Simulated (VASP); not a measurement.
# B16P15 (a cell with a defect) in VASP: notebook

B16P15 (a cell with a defect) is run at these levels: PBE; tasks: single point.

All numbers are computed with VASP 6.6.1; they aren't measurements. Logs are shortened: lines on timing, memory, paths and dates and some standing lists are left out, and cuts for length are marked.

## (1) The cell of the first run

The cell holds a defect, 31 atoms: a = 7.878 Å, b = 7.878 Å, c = 7.878 Å, α = 109.47°, β = 109.47°, γ = 109.47°.

## (2) Single point, PBE

The input, INCAR:

```
  PREC = Accurate
  ENCUT = 420
  EDIFF = 1E-6
  ISMEAR = 0
  SIGMA = 0.01
  LREAL = Auto
  LASPH = True
  NELM = 120
  ALGO = Normal
  ISIF = 2
  LWAVE = False
  LCHARG = False
  GGA = PE
  NELECT = 122.0
  NBANDS = 82
  GGA_COMPAT = False
```

The input, KPOINTS:

```
Automatic mesh
0
Gamma
  1 1 1
  0.25 0.25 0.25
```

The input, POSCAR:

```
B16P15
1.0
   -4.5480984000      4.5480984000     -4.5480984000
    4.5480984000      4.5480984000      4.5480984000
    4.5480984000     -4.5480984000     -4.5480984000
B P
16 15
Direct
   -0.0010420691     -0.0006525445     -0.0022254184
   -0.0000860311      0.2492028358      0.7488502178
   -0.0000865932      0.4998077574      0.4982382058
   -0.0010424148      0.7487317751      0.2483720025
    0.2488166329      0.0002474936      0.7488481973
    0.2243514739      0.2247379125      0.4737792857
    0.2488318720      0.4998170673      0.2493080423
    0.2505197265      0.7504145396     -0.0005454706
    0.4994264952      0.0002586216      0.4982342565
    0.4994314803      0.2492097439      0.2493041969
    0.4994410850      0.4998203051      0.0238604230
    0.4994321164      0.7747566013      0.7488464809
    0.7483615259     -0.0006555963      0.2483816101
    0.7500361230      0.2508715370     -0.0005499345
    0.7745413478      0.4998248864      0.7488444374
    0.7500367574      0.7504249356      0.4999056978
   -0.0005655135     -0.0001973778      0.7488500034
    0.0003378045      0.2521541184      0.5011990190
   -0.0005687813      0.4998064938      0.2488386553
   -0.0014633868      0.7512699412      0.0003019482
    0.2517772451      0.0007138972      0.5012035648
    0.2517877754      0.2521768117      0.2497656550
    0.2480167118      0.4998101168     -0.0035082929
    0.2480183425      0.7474403531      0.7488500689
    0.4994335434     -0.0001927329      0.2488457776
    0.4994241447      0.2483801301     -0.0035307952
    0.4994359510      0.7474395489      0.4974246475
    0.7508547072     -0.0011244631      0.0002738942
    0.7470689647      0.2483594900      0.7488427073
    0.7470798762      0.4998251498      0.4973948277
    0.7508522651      0.7512387130      0.2479025026
```

Potentials or basis: VASP PAW PBE potentials, release 64 (B, P).

On the command line:

```console
$ cat potpaw_PBE.64/B/POTCAR potpaw_PBE.64/P/POTCAR > POTCAR
$ mpirun -np 1 vasp_std > vasp.out
```

OUTCAR:

```text
PREC = Accurate
   ENCUT = 420
   EDIFF = 1E-6
   ISMEAR = 0
   LREAL = Auto
   LASPH = True
   NELM = 120
   ISIF = 2
   GGA = PE
   NELECT = 122.0

 ion  position               nearest neighbor table
   1  0.999  0.999  0.998-  28 1.96  20 1.96  17 1.96  22 1.99
   2  1.000  0.249  0.749-  18 1.96  23 1.96  17 1.96  29 1.99
   3  1.000  0.500  0.498-  18 1.96  24 1.96  19 1.96  30 1.99
   4  0.999  0.749  0.248-  20 1.96  31 1.96  19 1.96  21 1.99
   5  0.249  0.000  0.749-  21 1.96  26 1.96  17 1.96  24 1.99
   6  0.224  0.225  0.474-  18 1.92  22 1.92  21 1.92
   7  0.249  0.500  0.249-  22 1.96  27 1.96  19 1.96  23 1.99
   8  0.251  0.750  0.999-  24 1.96  23 1.96  25 1.96  20 1.99
   9  0.499  0.000  0.498-  29 1.96  21 1.96  25 1.96  27 1.99
  10  0.499  0.249  0.249-  30 1.96  22 1.96  25 1.96  26 1.99
  11  0.499  0.500  0.024-  31 1.92  23 1.92  26 1.92
  12  0.499  0.775  0.749-  24 1.92  27 1.92  28 1.92
  13  0.748  0.999  0.248-  31 1.96  28 1.96  25 1.96  18 1.99
  14  0.750  0.251  0.999-  29 1.96  26 1.96  19 1.96  28 1.99
  15  0.775  0.500  0.749-  30 1.92  20 1.92  29 1.92
  16  0.750  0.750  0.500-  30 1.96  27 1.96  17 1.96  31 1.99
  17  0.999  1.000  0.749-   5 1.96   1 1.96  16 1.96   2 1.96
  18  0.000  0.252  0.501-   6 1.92   2 1.96   3 1.96  13 1.99
  19  0.999  0.500  0.249-   3 1.96   4 1.96  14 1.96   7 1.96
  20  0.999  0.751  0.000-  15 1.92   4 1.96   1 1.96   8 1.99
  21  0.252  0.001  0.501-   6 1.92   5 1.96   9 1.96   4 1.99
[... 8 lines left out ...]
  30  0.747  0.500  0.497-  15 1.92  16 1.96  10 1.96   3 1.99
  31  0.751  0.751  0.248-  11 1.92  13 1.96   4 1.96  16 1.99

  LATTYP: Found a body centered cubic cell.
 ALAT       =     9.0961968000

  Lattice vectors:

 A1 = (  -4.5480984000,   4.5480984000,  -4.5480984000)
 A2 = (   4.5480984000,   4.5480984000,   4.5480984000)
 A3 = (   4.5480984000,  -4.5480984000,  -4.5480984000)

Analysis of symmetry for initial positions (statically):
=====================================================================
 Subroutine PRICEL returns:
 Original cell was already a primitive cell.

 Routine SETGRP: Setting up the symmetry group for a
 body centered cubic supercell.

 Subroutine GETGRP returns: Found  1 space group operations
 (whereof  1 operations were pure point group operations)
 out of a pool of 48 trial point group operations.

The static configuration has the point symmetry C_1 .

Analysis of symmetry for dynamics (positions and initial velocities):
=====================================================================
 Subroutine PRICEL returns:
 Original cell was already a primitive cell.

 Routine SETGRP: Setting up the symmetry group for a
 body centered cubic supercell.

 Subroutine GETGRP returns: Found  1 space group operations
 (whereof  1 operations were pure point group operations)
 out of a pool of 48 trial point group operations.

The dynamic configuration has the point symmetry C_1 .

 Subroutine INISYM returns: Found  1 space group operations
 (whereof  1 operations are pure point group operations),
 and found     1 'primitive' translations

----------------------------------------------------------------------------------------

                                     Primitive cell

  volume of cell :     376.3133

  direct lattice vectors                    reciprocal lattice vectors
    -4.548098400  4.548098400 -4.548098400     0.000000000  0.109936056 -0.109936056
     4.548098400  4.548098400  4.548098400     0.109936056  0.109936056  0.000000000
     4.548098400 -4.548098400 -4.548098400     0.109936056  0.000000000 -0.109936056

  length of vectors
     7.877537507  7.877537507  7.877537507     0.155473061  0.155473061  0.155473061

  position of ions in fractional coordinates (direct lattice)
     0.998957931  0.999347456  0.997774582
     0.999913969  0.249202836  0.748850218
     0.999913407  0.499807757  0.498238206
     0.998957585  0.748731775  0.248372002
     0.248816633  0.000247494  0.748848197
     0.224351474  0.224737912  0.473779286
[... 23 lines left out ...]
     0.747079876  0.499825150  0.497394828
     0.750852265  0.751238713  0.247902503

  ion indices of the primitive-cell ions
   primitive index   ion index
                 1           1
                 2           2
                 3           3
                 4           4
                 5           5
                 6           6
[... 23 lines left out ...]
                30          30
                31          31

----------------------------------------------------------------------------------------

 KPOINTS: Automatic mesh

Automatic generation of k-mesh.
 Grid dimensions read from file:
 generate k-points for:    1    1    1

 Generating k-lattice:

  Cartesian coordinates                     Fractional coordinates (reciprocal lattice)
     0.000000000  0.109936056 -0.109936056     1.000000000  0.000000000  0.000000000
     0.109936056  0.109936056  0.000000000     0.000000000  1.000000000  0.000000000
     0.109936056  0.000000000 -0.109936056     0.000000000  0.000000000  1.000000000

  Length of vectors
     0.155473061  0.155473061  0.155473061

  Shift w.r.t. Gamma in fractional coordinates (k-lattice)
     0.250000000  0.250000000  0.250000000

 Subroutine IBZKPT returns following result:
 ===========================================

 Found      1 irreducible k-points:

 Following reciprocal coordinates:
            Coordinates               Weight
  0.250000  0.250000  0.250000      2.000000
   k-points           NKPTS =      1   k-points in BZ     NKDIM =      1   number of bands    NBANDS=     82
   number of dos      NEDOS =    301   number of ions     NIONS =     31
   total plane-waves  NPLWV = 157464
   dimension x,y,z NGX =    54 NGY =   54 NGZ =   54
   dimension x,y,z NGXF=   108 NGYF=  108 NGZF=  108
   ions per type =              16  15
   NGX,Y,Z   is equivalent  to a cutoff of  11.40, 11.40, 11.40 a.u.
   NGXF,Y,Z  is equivalent  to a cutoff of  22.79, 22.79, 22.79 a.u.
 SYSTEM =  unknown system
   PREC   = accura    normal or accurate (medium, high low for compatibility)
   ISTART =      0    job   : 0-new  1-cont  2-samecut
   ICHARG =      2    charge: 1-file 2-atom 10-const
   ISPIN  =      1    spin polarized calculation?
   LNONCOLLINEAR =      F non collinear calculations
   LSORBIT =      F    spin-orbit coupling
   LASPH  =      T    aspherical Exc in radial PAW
   ENCUT  =  420.0 eV  30.87 Ry    5.56 a.u.  13.16 13.16 13.16*2*pi/ulx,y,z
   NELM   =    120;   NELMIN=  2; NELMDL= -5     # of ELM steps
   EDIFF  = 0.1E-05   stopping-criterion for ELM
   LREAL  =      T    real-space projection
   EDIFFG = 0.1E-04   stopping-criterion for IOM
   NSW    =      0    number of steps for IOM
   IBRION =     -1    ionic relax: 0-MD 1-quasi-New 2-CG
   NFREE  =      0    steps in history (QN), initial steepest desc. (CG)
   ISIF   =      2    stress and relaxation
   ISYM   =      2    0-nonsym 1-usesym 2-fastsym
   POTIM  = 0.5000    time-step for ionic-motion
   TEBEG  =    0.0;   TEEND  =   0.0 temperature during run
   PSTRESS=    0.0 pullay stress
   NELECT =     122.0000    total number of electrons
   NUPDOWN=      -1.0000    fix difference up-down
   EMIN   =  10.00;   EMAX   =-10.00  energy-range for DOS
   EFERMI =   0.00;   METHOD = LEGACY
   ISMEAR =     0;   SIGMA  =   0.01  broadening in eV -4-tet -1-fermi 0-gaus
   EFERMI_NEDOS =   21; number of points for ismear=-14 and -15
   IALGO  =     38    algorithm
   IMIX   =      4    mixing-type and parameters
     AMIX     =   0.40;   BMIX     =  1.00
     AMIX_MAG =   1.60;   BMIX_MAG =  1.00
  volume/ion in A,a.u.               =      12.14        81.92
  Fermi-wavevector in a.u.,A,eV,Ry     =   1.124635  2.125252 17.208701  1.264804
  Thomas-Fermi vector in A             =   2.261308
   LORBIT       =      0    0 simple, 1 ext, 2 COOP (PROOUT), +10 PAW based schemes
   GGA     = PE    functional components
   LHFCALC =     F    Hartree Fock is set to
   AEXX    =    0.0000 exact exchange contribution
   IVDW    =     0    specifies the selected vdW correction
   LEPSILON=     F    determine dielectric tensor
   LRPA    =     F    only Hartree local field effects (RPA)
 non-spin polarized calculation
 Gauss-broadening in eV      SIGMA  =   0.01
  energy-cutoff  :      420.00
  volume of cell :      376.31
 maximum number of plane-waves:      7416
 NGX is ok and might be reduce to    54
   NGX = 27   NGY = 27   NGZ = 27

 number of electron     121.9999991 magnetization

 Free energy of the ion-electron system (eV)
  ---------------------------------------------------
  ext. energy  EPLUGINS =         0.00000000
  ---------------------------------------------------
  free energy    TOTEN  =      -202.42194754 eV

  energy without entropy =     -202.42194754  energy(sigma->0) =     -202.42194754

 E-fermi :   6.0219     XC(G=0): -10.6210

 val. band max:        5.9280946840   @ k =   0.2500   0.2500   0.2500
 cond. band min:       8.1306121331   @ k =   0.2500   0.2500   0.2500
 fundamental gap:      2.2025174492
 Fermi energy:         6.0219435986

 k-point     1 :       0.2500    0.2500    0.2500
  band No.  band energies     occupation
      1      -7.4870      2.00000
      2      -7.4869      2.00000
      3      -7.4868      2.00000
      4      -7.0484      2.00000
      5      -4.9201      2.00000
      6      -4.9200      2.00000
[... 65 lines left out ...]
     72       9.8568      0.00000
     73       9.8569      0.00000
 [bands above 73 left out]

------------------------ aborting loop because EDIFF is reached ----------------------------------------

  FORCE on cell =-STRESS in cart. coord.  units (eV):
  Direction    XX          YY          ZZ          XY          YZ          ZX
  --------------------------------------------------------------------------------------
  -------------------------------------------------------------------------------------
  Total      -11.0491818    -11.0482534    -11.0479924     -0.0022964     -0.0103970     -0.0031914
  in kB      -47.0425823    -47.0386297    -47.0375185     -0.0097772     -0.0442657     -0.0135876
  external PRESSURE =     -47.0395768 kB  Pullay stress =       0.0000000 kB

 VOLUME and BASIS-vectors are now :
 -----------------------------------------------------------------------------
  energy-cutoff  :      420.00
  volume of cell :      376.31
      direct lattice vectors                 reciprocal lattice vectors
    -4.548098400  4.548098400 -4.548098400     0.000000000  0.109936056 -0.109936056
     4.548098400  4.548098400  4.548098400     0.109936056  0.109936056  0.000000000
     4.548098400 -4.548098400 -4.548098400     0.109936056  0.000000000 -0.109936056

 POSITION                                       TOTAL-FORCE (eV/Angst)
 -----------------------------------------------------------------------------------
      4.53975      4.55051     -4.53621        -0.000535      0.002678     -0.000339
     -0.00846      2.27526     -6.82015         0.001043     -0.003586      0.000122
     -0.00849      4.55484     -4.54057         0.000369     -0.000435      0.003474
     -0.00843      6.81904     -2.26767         0.000576     -0.000285     -0.002796
      2.27532     -2.27307     -4.53635         0.000237     -0.000261      0.000031
      2.15655     -0.11229     -2.15304        -0.003586     -0.002017      0.002000
[... 23 lines left out ...]
      1.13766      3.40885     -3.38674        -0.000456     -0.001129     -0.006400
      1.12924      5.70417     -1.12573        -0.001380     -0.004198     -0.000011
 -----------------------------------------------------------------------------------
    total drift:                               -0.001769      0.002958      0.001209

  FREE ENERGIE OF THE ION-ELECTRON SYSTEM (eV)
  ---------------------------------------------------
  free  energy   TOTEN  =      -202.4219475391 eV

  energy  without entropy=     -202.4219475391  energy(sigma->0) =     -202.42194754
```

Run time: 95 s. Hardware: 1 thread of Intel Xeon 8259CL, shared host; peak memory 0.36 GiB.

Results:

```yaml
Free_energy: -202.4219 eV
Largest_force: 0.008 eV/Å
```

Forces on the atoms (eV/Å):
```
B   -0.001  0.003  0.000
B    0.001 -0.004  0.000
B    0.000  0.000  0.003
B    0.001  0.000 -0.003
B    0.000  0.000  0.000
B   -0.004 -0.002  0.002
B    0.000 -0.001  0.001
B    0.003 -0.001  0.000
B   -0.001  0.000  0.001
B   -0.002 -0.001 -0.001
B    0.002 -0.004 -0.003
B    0.005  0.005  0.004
B    0.002  0.000  0.000
B    0.000  0.000 -0.001
B   -0.002  0.001 -0.003
B    0.000  0.002 -0.001
P    0.000  0.000  0.001
P   -0.004  0.002 -0.001
P    0.000  0.000 -0.001
P   -0.007 -0.002  0.002
P    0.000  0.002  0.004
P    0.000 -0.005 -0.001
P    0.000  0.001 -0.003
P   -0.001  0.003  0.000
P    0.001  0.001  0.000
P    0.004  0.000  0.000
P    0.004 -0.001  0.001
P   -0.002 -0.001  0.004
P    0.001  0.007  0.001
P    0.000 -0.001 -0.006
P   -0.001 -0.004  0.000
```

Caveat: the k points lie up to 0.98 Å⁻¹ apart, too coarse for converged energies, forces and pressures; the cell carries a net charge on a neutralising background, which shifts energy and pressure; the cell is charged against a uniform background, so pressure and absolute levels hang on convention.

## (3) Single point, PBE

The input, INCAR:

```
  PREC = Accurate
  ENCUT = 420
  EDIFF = 1E-6
  ISMEAR = -1
  SIGMA = 0.01
  LREAL = Auto
  LASPH = T
  NELM = 120
  ALGO = Normal
  ISIF = 2
  LWAVE = F
  LCHARG = F
  GGA = PE
  NBANDS = 82
  NELECT = 120.0
  GGA_COMPAT = F
```

KPOINTS is that of step 2.

The input, POSCAR:

```
B16P15
1.0
   -4.5480984000      4.5480984000     -4.5480984000
    4.5480984000      4.5480984000      4.5480984000
    4.5480984000     -4.5480984000     -4.5480984000
B P
16 15
Direct
   -0.0036095938     -0.0036119634     -0.0050546104
    0.0016526901      0.2470856222      0.7494478788
    0.0016004677      0.4989516016      0.4975259233
   -0.0037311816      0.7442987770      0.2467551375
    0.2470025940      0.0016628354      0.7494009175
    0.1935250101      0.1935651776      0.4439671583
    0.2470350095      0.4990393186      0.2521349887
    0.2535749130      0.7508584141      0.0013427381
    0.4989265290      0.0016483731      0.4974270858
    0.4989975643      0.2470445837      0.2519943558
    0.4989623669      0.4989631954      0.0547635611
    0.4989645031      0.8044776595      0.7494872145
    0.7443511027     -0.0037424467      0.2467685344
    0.7509089682      0.2535140676      0.0013781703
    0.8044122596      0.4989868357      0.7494473034
    0.7509245100      0.7509925492      0.5041019782
   -0.0010290989     -0.0009762330      0.7495040689
   -0.0045828298      0.2495626521      0.5000095795
   -0.0010775169      0.4989346155      0.2494426012
    0.0025586046      0.7531274599      0.0036243059
    0.2494625842     -0.0046141799      0.4999371696
    0.2496442305      0.2496906290      0.2459826316
    0.2448714439      0.4989974875     -0.0010840060
    0.2448401471      0.7484449442      0.7494700582
    0.4989747299     -0.0009641453      0.2494436282
    0.4989564947      0.2448815342     -0.0012549605
    0.4989526329      0.7484810209      0.4953574999
    0.7530656336      0.0024253400      0.0035743607
    0.7483641629      0.2448462006      0.7494323800
    0.7483565034      0.4990169422      0.4953268866
    0.7530764844      0.7530779909      0.2530416201
```

Potentials or basis: VASP PAW PBE potentials, release 64 (B, P).

On the command line:

```console
$ cat potpaw_PBE.64/B/POTCAR potpaw_PBE.64/P/POTCAR > POTCAR
$ mpirun -np 1 vasp_std > vasp.out
```

Wall time 2 min (1 thread of Intel Xeon 8259CL, shared host); peak memory 0.36 GiB.

It converged, with:

- Free energy: -214.8753 eV
- Largest force: 0.016 eV/Å

Forces in eV/Å, atoms in the order of the input:
```
B   -0.001  0.000  0.002
B    0.002 -0.008 -0.001
B    0.004  0.005  0.007
B    0.005  0.000 -0.001
B   -0.001 -0.006 -0.001
B    0.001 -0.003 -0.001
B    0.000  0.000  0.002
B    0.016  0.003  0.000
B    0.004 -0.002 -0.004
B    0.008 -0.001  0.002
B    0.007 -0.003 -0.003
B   -0.003 -0.001  0.002
B    0.010  0.000 -0.001
B   -0.001 -0.001  0.001
B    0.002  0.001 -0.001
B    0.000 -0.002  0.001
P   -0.001  0.004 -0.001
P   -0.010  0.000 -0.003
P   -0.001  0.000 -0.003
P   -0.015 -0.002  0.005
P    0.001  0.004  0.007
P   -0.005 -0.010 -0.001
P   -0.006  0.002 -0.004
P   -0.006  0.007  0.001
P   -0.011 -0.001  0.001
P    0.005 -0.002 -0.004
P    0.005  0.002 -0.001
P    0.001  0.006  0.007
P    0.000  0.012  0.001
P   -0.003  0.000 -0.012
P   -0.005 -0.004  0.003
```

Levels at points of the mesh, in eV from the Fermi level:
```tsv
k point	band 56	band 57	band 58	band 59	band 60	band 61	band 62	band 63	band 64	band 65
(0.25, 0.25, 0.25)	-0.41	-0.41	-0.25	-0.25	-0.25	0.51	2.14	2.14	2.14	3.43
```

Caveat: the k points lie up to 0.98 Å⁻¹ apart, too coarse for converged energies, forces and pressures; the cell carries a net charge on a neutralising background, which shifts energy and pressure; the cell is charged against a uniform background, so pressure and absolute levels hang on convention.
